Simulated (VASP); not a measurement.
# NaGa11O17 (a cell with a defect) in VASP: a series of runs

The runs below take NaGa11O17 (a cell with a defect) through single point, with PBE, LDA.

Program: VASP 6.6.1. These are calculated values, not measurements. Logs are shortened: lines on timing, memory, paths and dates and some standing lists are left out, and cuts for length are marked.

**1. The cell of the first run**

The cell holds a defect, 29 atoms: a = 9.250 Å, b = 5.877 Å, c = 6.416 Å, α = 103.29°, β = 103.90°, γ = 90.00°.

**2. Single point, PBE, collinear spin**

INCAR reads:

```
PREC = Accurate ; ENCUT = 520
EDIFF = 1E-6 ; ISMEAR = 0
SIGMA = 0.01 ; LREAL = False
LASPH = True ; NELM = 200
ALGO = Normal ; ISIF = 2
LWAVE = False ; LCHARG = False
ISPIN = 2 ; MAGMOM = 0 0 0 0 0 0 0 0 0 0 0 0.49 0.28 0.05 0.02 0.01 0.02 0 0.01 0.04 0.01 0 0.01 0 0.02 0 0 0 0
LORBIT = 11 ; NUPDOWN = 1.0
GGA = PE ; NELECT = 251.0
NBANDS = 150 ; GGA_COMPAT = False
```

KPOINTS reads:

```
Automatic mesh
0
Gamma
  1 1 1
  0.25 0.25 0.25
```

POSCAR reads:

```
NaGa11O17
1.0
    0.0000000000      9.2496621800      0.0000000000
   -1.3977182400      0.0000000000      5.7085775500
    6.2279771500     -1.5416103600      0.0067278600
Ga O Na
11 17 1
Direct
    0.1083542113      0.6773032215      0.6380264761
    0.2254915656      0.3098090466      0.3152261099
    0.2949495362      0.2085585698      0.8034156501
    0.0440704037      0.8032265190      0.1434639812
    0.5440544222      0.3158605195      0.3106802477
    0.6352397708      0.2102425578      0.8153600821
    0.4125712475      0.8386496107      0.4599751164
    0.7642072275      0.6654358406      0.6857764430
    0.8830948028      0.3219430736      0.2874173949
    0.9592875972      0.1999918796      0.7810574025
    0.7814074013      0.8319385722      0.2857544842
    0.1686154640      0.7803169745     -0.0440740324
    0.1529409249      0.2140140276      0.9678671247
    0.2567678794      0.4322948123      0.6390571864
    0.0577751310      0.5694758176      0.3123803077
    0.0520141982      0.1115495258      0.3092097940
    0.2757725707      0.8988730359      0.6387303215
    0.4903920451      0.2634262376      0.9752997936
    0.6145874694      0.4225657187      0.6377181802
    0.3783600349      0.5356681816      0.2881180037
    0.3889900536      0.0878949934      0.3170859950
    0.6054332097      0.8960129472      0.6542365229
    0.8392919004      0.7547503898      0.0095753678
    0.8330057718      0.2543278767      0.9683459820
    0.9381855332      0.4440836424      0.6317606773
    0.7165363998      0.5581254837      0.3280082119
    0.7143801553      0.1186236654      0.2886416419
    0.9182288854      0.8887378535      0.6034881663
    0.4255008650      0.7175817276      0.9382625025
```

Potentials or basis: VASP PAW PBE potentials, release 64 (Ga_d, O, Na_pv).

Started as:

```console
$ cat potpaw_PBE.64/Ga_d/POTCAR potpaw_PBE.64/O/POTCAR potpaw_PBE.64/Na_pv/POTCAR > POTCAR
$ mpirun -np 1 vasp_std > vasp.out
```

OUTCAR:

```text
PREC = Accurate
   ENCUT = 520
   EDIFF = 1E-6
   ISMEAR = 0
   LREAL = False
   LASPH = True
   NELM = 200
   ISIF = 2
   ISPIN = 2
   LORBIT = 11
   NUPDOWN = 1.0
   GGA = PE
   NELECT = 251.0

 ion  position               nearest neighbor table
   1  0.108  0.677  0.638-  12 1.93  15 1.98  14 1.99  17 2.02  25 2.07  28 2.15
   2  0.225  0.310  0.315-  16 1.97  14 1.99  21 2.00  20 2.00  13 2.11  15 2.18
   3  0.295  0.209  0.803-  14 1.85  18 1.86  17 1.87  13 1.87
   4  0.044  0.803  0.143-  12 1.84  16 1.87  23 1.87  15 1.92  11 2.79
   5  0.544  0.316  0.311-  27 1.97  21 1.98  19 1.99  20 2.00  18 2.04  26 2.10
   6  0.635  0.210  0.815-  24 1.84  19 1.86  18 1.86  22 1.88
   7  0.413  0.839  0.460-  20 1.85  17 1.88  21 1.89  22 1.89
   8  0.764  0.665  0.686-  19 1.91  23 1.97  22 2.00  25 2.11  26 2.17  28 2.17
   9  0.883  0.322  0.287-  24 1.93  27 1.97  16 1.99  25 2.09  26 2.10  15 2.13
  10  0.959  0.200  0.781-  24 1.85  25 1.89  13 1.89  28 1.90
  11  0.781  0.832  0.286-  27 1.79  26 1.82  23 1.93  28 2.08   4 2.79
  12  0.169  0.780  0.956-   4 1.84   1 1.93
  13  0.153  0.214  0.968-   3 1.87  10 1.89   2 2.11
  14  0.257  0.432  0.639-   3 1.85   2 1.99   1 1.99
  15  0.058  0.569  0.312-   4 1.92   1 1.98   9 2.13   2 2.18
  16  0.052  0.112  0.309-   4 1.87   2 1.97   9 1.99
  17  0.276  0.899  0.639-   3 1.87   7 1.88   1 2.02
  18  0.490  0.263  0.975-   6 1.86   3 1.86   5 2.04
  19  0.615  0.423  0.638-   6 1.86   8 1.91   5 1.99
  20  0.378  0.536  0.288-   7 1.85   2 2.00   5 2.00
  21  0.389  0.088  0.317-   7 1.89   5 1.98   2 2.00
  22  0.605  0.896  0.654-   6 1.88   7 1.89   8 2.00
  23  0.839  0.755  0.010-   4 1.87  11 1.93   8 1.97
  24  0.833  0.254  0.968-   6 1.84  10 1.85   9 1.93
  25  0.938  0.444  0.632-  10 1.89   1 2.07   9 2.09   8 2.11
  26  0.717  0.558  0.328-  11 1.82   9 2.10   5 2.10   8 2.17
  27  0.714  0.119  0.289-  11 1.79   9 1.97   5 1.97
  28  0.918  0.889  0.603-  10 1.90  11 2.08   1 2.15   8 2.17
  29  0.426  0.718  0.938-

  LATTYP: Found a triclinic cell.
 ALAT       =     5.8771994966
 B/A-ratio  =     1.6412011407
 C/A-ratio  =     2.7541529852
 COS(alpha) =     0.0064926560
 COS(beta)  =     0.5439765005
 COS(gamma) =     0.7621873503

  Lattice vectors:

 A1 = (   1.3977182400,   0.0000000000,  -5.7085775500)
 A2 = (   7.6256953900,  -1.5416103600,  -5.7018496900)
 A3 = (  -9.6605178200,  -6.1664414600, -11.4306108200)

Analysis of symmetry for initial positions (statically):
=====================================================================
 Subroutine PRICEL returns:
 Original cell was already a primitive cell.

 Routine SETGRP: Setting up the symmetry group for a
 triclinic supercell.

 Subroutine GETGRP returns: Found  1 space group operations
 (whereof  1 operations were pure point group operations)
 out of a pool of  2 trial point group operations.

The static configuration has the point symmetry C_1 .

Analysis of symmetry for dynamics (positions and initial velocities):
=====================================================================
 Subroutine PRICEL returns:
 Original cell was already a primitive cell.

 Routine SETGRP: Setting up the symmetry group for a
 triclinic supercell.

 Subroutine GETGRP returns: Found  1 space group operations
 (whereof  1 operations were pure point group operations)
 out of a pool of  2 trial point group operations.

The dynamic configuration has the point symmetry C_1 .

Analysis of structural, dynamic, and magnetic symmetry:
=====================================================================
 Subroutine PRICEL returns:
 Original cell was already a primitive cell.

 Routine SETGRP: Setting up the symmetry group for a
 triclinic supercell.

 Subroutine GETGRP returns: Found  1 space group operations
 (whereof  1 operations were pure point group operations)
 out of a pool of  2 trial point group operations.

The overall configuration has the point symmetry C_1 .

 Subroutine INISYM returns: Found  1 space group operations
[... 43 lines left out ...]
  ---------------------------------------------------
  free energy    TOTEN  =      -172.07166763 eV

  energy without entropy =     -172.07166763  energy(sigma->0) =     -172.07166763

 E-fermi :   2.9789     XC(G=0): -11.0350

 val. band max:        2.9227810712   @ k =   0.2500   0.2500   0.2500
 cond. band min:       3.1534544735   @ k =   0.2500   0.2500   0.2500
 fundamental gap:      0.2306734023
 Fermi energy:         2.9788541481

 spin component 1

 k-point     1 :       0.2500    0.2500    0.2500
  band No.  band energies     occupation
      1     -18.4605      1.00000
      2     -18.4302      1.00000
      3     -18.4094      1.00000
      4     -15.3354      1.00000
      5     -15.1583      1.00000
      6     -14.8859      1.00000
[... 129 lines left out ...]
    136       9.7932      0.00000
    137      10.1652      0.00000
 Fermi energy:         2.9788541481

 spin component 2

 k-point     1 :       0.2500    0.2500    0.2500
  band No.  band energies     occupation
      1     -18.4603      1.00000
      2     -18.4306      1.00000
      3     -18.4094      1.00000
      4     -15.2385      1.00000
      5     -14.9277      1.00000
      6     -14.8228      1.00000
[... 129 lines left out ...]
    136       9.8276      0.00000
    137      10.1865      0.00000
 [bands above 137 left out]

------------------------ aborting loop because EDIFF is reached ----------------------------------------

  FORCE on cell =-STRESS in cart. coord.  units (eV):
  Direction    XX          YY          ZZ          XY          YZ          ZX
  --------------------------------------------------------------------------------------
  -------------------------------------------------------------------------------------
  Total       -9.2856368     -6.4434766     -6.2143640      0.5268072      1.4217687      1.0567550
  in kB      -45.2279217    -31.3844988    -30.2685509      2.5659406      6.9250655      5.1471785
  external PRESSURE =     -35.6269905 kB  Pullay stress =       0.0000000 kB

 VOLUME and BASIS-vectors are now :
 -----------------------------------------------------------------------------
  energy-cutoff  :      520.00
  volume of cell :      328.94
      direct lattice vectors                 reciprocal lattice vectors
     0.000000000  9.249662180  0.000000000     0.026753887  0.108112056  0.006550563
    -1.397718240  0.000000000  5.708577550    -0.000189185  0.000000000  0.175128666
     6.227977150 -1.541610360  0.006727860     0.160523321  0.000000000  0.039303377

 POSITION                                       TOTAL-FORCE (eV/Angst)
 -----------------------------------------------------------------------------------
      3.02694      0.01865      3.87073         0.000199     -0.003957      0.009625
      1.53020      1.59976      1.77069        -0.022411      0.000197     -0.012075
      4.71215      1.48963      1.19598         0.005658      0.006266      0.019391
     -0.22919      0.18647      4.58625         0.001124      0.014992     -0.000158
      1.49343      4.55337      1.80520        -0.010410      0.018625     -0.011080
      4.78418      4.61879      1.20567         0.013961      0.000503      0.012376
[... 21 lines left out ...]
      2.51631      7.56296      5.07749        -0.007757      0.008122     -0.013338
      4.84050      2.48930      4.10268         0.020390      0.017415      0.002096
 -----------------------------------------------------------------------------------
    total drift:                                0.002290     -0.000164     -0.000463

  FREE ENERGIE OF THE ION-ELECTRON SYSTEM (eV)
  ---------------------------------------------------
  free  energy   TOTEN  =      -172.0716676258 eV

  energy  without entropy=     -172.0716676258  energy(sigma->0) =     -172.07166763

 total charge

# of ion       s       p       d       tot
------------------------------------------
    1        0.652   0.680  10.219  11.550
    2        0.648   0.655  10.200  11.503
    3        0.729   0.835  10.251  11.815
    4        0.729   0.815  10.233  11.776
    5        0.640   0.669  10.220  11.529
    6        0.725   0.831  10.255  11.811
[... 21 lines left out ...]
   28        1.561   3.434   0.000   4.995
   29        0.035   5.972   0.000   6.007
--------------------------------------------------
tot         34.114  73.089 112.464 219.666

 magnetization (x)

# of ion       s       p       d       tot
------------------------------------------
    1       -0.004  -0.005   0.002  -0.006
    2       -0.001  -0.002   0.001  -0.002
    3       -0.002  -0.004   0.004  -0.002
    4       -0.004  -0.006   0.006  -0.003
    5       -0.001  -0.000   0.000  -0.000
    6       -0.000   0.000   0.000   0.000
[... 21 lines left out ...]
   28       -0.000   0.001   0.000   0.000
   29       -0.000  -0.000   0.000  -0.001
--------------------------------------------------
tot         -0.002   0.821   0.018   0.837
```

Wall time 5.1 min (1 thread of Intel Xeon 8259CL, shared host); peak memory 0.5 GiB.

Results:

```
Free energy                                           : -172.0717 eV
Largest force                                         : 0.038 eV/Å
Net moment                                            : 1.00 μB per cell
Site moments                                          : Ga -0.01, -0.00, +0.00 (each value once); O +0.44, +0.25, +0.04, +0.02, +0.01, +0.00 (each value once); Na -0.00 μB
Valence electrons inside the program's atomic spheres : Ga 11.55, 11.50, 11.81, 11.78, 11.53, 11.76, 11.48, 11.73, 11.75 (each value once); O 4.92, 4.98, 5.04, 5.02, 5.03, 5.05, 5.08, 5.06, 5.00 (each value once); Na 6.01
```

Forces on the atoms (eV/Å):
```
Ga   0.000 -0.004  0.010
Ga  -0.022  0.000 -0.012
Ga   0.006  0.006  0.019
Ga   0.001  0.015  0.000
Ga  -0.010  0.019 -0.011
Ga   0.014  0.001  0.012
Ga  -0.032  0.016 -0.014
Ga   0.022  0.002  0.012
Ga  -0.007 -0.003  0.003
Ga  -0.001 -0.006  0.012
Ga  -0.014 -0.030  0.019
O    0.025  0.026  0.013
O    0.024 -0.004 -0.006
O    0.013  0.009  0.015
O   -0.015 -0.001  0.000
O    0.023 -0.003 -0.012
O    0.002 -0.017 -0.014
O    0.009  0.003  0.003
O    0.006 -0.023  0.006
O   -0.025 -0.012  0.012
O   -0.008 -0.005 -0.015
O    0.005  0.010 -0.016
O   -0.027 -0.003 -0.009
O    0.002  0.001  0.002
O    0.003  0.005  0.006
O   -0.008 -0.013 -0.006
O    0.002 -0.015 -0.018
O   -0.008  0.008 -0.013
Na   0.020  0.017  0.002
```

Caveat: the k points lie up to 1.10 Å⁻¹ apart, too coarse for converged energies, forces and pressures; the cell carries a net charge on a neutralising background, which shifts energy and pressure; the cell is charged against a uniform background, so pressure and absolute levels hang on convention; the total moment is fixed, so each spin has its own Fermi level and the state may be an excited one.

[end of part 1 of 2]
